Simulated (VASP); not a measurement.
Here is a VASP 6.6.1 calculation.

File run.py:

```python
from ase import Atoms
from ase.calculators.vasp import Vasp
from ase.dft.bandgap import bandgap

atoms = Atoms(
    ['Cr', 'N'],
    cell=[[0.0, 2.19985822, 2.19985822], [2.19985822, 0.0, 2.19985822], [2.19985822, 2.19985822, 0.0]],
    scaled_positions=[[0.75, 0.75, 0.75], [0.0, 0.0, 0.0]],
    pbc=True,
)
atoms.set_initial_magnetic_moments([3.0, 0.0])
calc = Vasp(
    directory='calc',
    xc='lda',
    pp='LDA',
    setups='materialsproject',
    prec='Accurate',
    encut=520,
    ediff=1e-06,
    ismear=0,
    sigma=0.1,
    lreal=False,
    lasph=True,
    nelm=120,
    algo='Fast',
    isif=2,
    lwave=False,
    lcharg=False,
    ispin=2,
    lorbit=11,
    lmaxmix=4,
    kpts=[10, 10, 10],
    gamma=True,
    nbands=20,
)
atoms.calc = calc

print('energy (eV):', atoms.get_potential_energy())
print('free energy (eV):', atoms.get_potential_energy(force_consistent=True))
print('forces (eV/A):')
print(atoms.get_forces())
print('stress (eV/A^3, Voigt):', atoms.get_stress())
print('Fermi level (eV):', calc.get_fermi_level())
print('moment (muB):', atoms.get_magnetic_moment())
print('site moments (muB):', atoms.get_magnetic_moments())
gap, top, bottom = bandgap(calc)
print('band gap (eV):', gap, 'from (spin, k, band)', top, 'to', bottom)
```

Potentials or basis: VASP PAW LDA potentials, release 64 (Cr_pv, N).

Command:

```console
$ python run.py
```

Question: Estimate the net moment.

Answer: 1.56 μB per cell.

Question: What does it give for the band gap on the k mesh?

Answer: None (metal or under the smearing width).

Question: Predict the pressure.

Answer: -18.3 GPa.

Question: What does it give for the site moments?

Answer: Cr +1.60; N -0.09 μB.

Caveat: so large a pressure means that the cell lies far from this level's equilibrium, or that cutoff or potentials fall short; a cell with one magnetic atom can't hold antiferromagnetic order, which such compounds often take. With open d or f shells a metallic result of LDA can be an artefact of self-interaction; +U or a hybrid may open a gap.

Run time: the LDA single point behind this (2 atoms in its input) took 21 s on one MPI rank of AMD EPYC 9R45 (Zen 5). The host was shared with other jobs, which can slow a run.
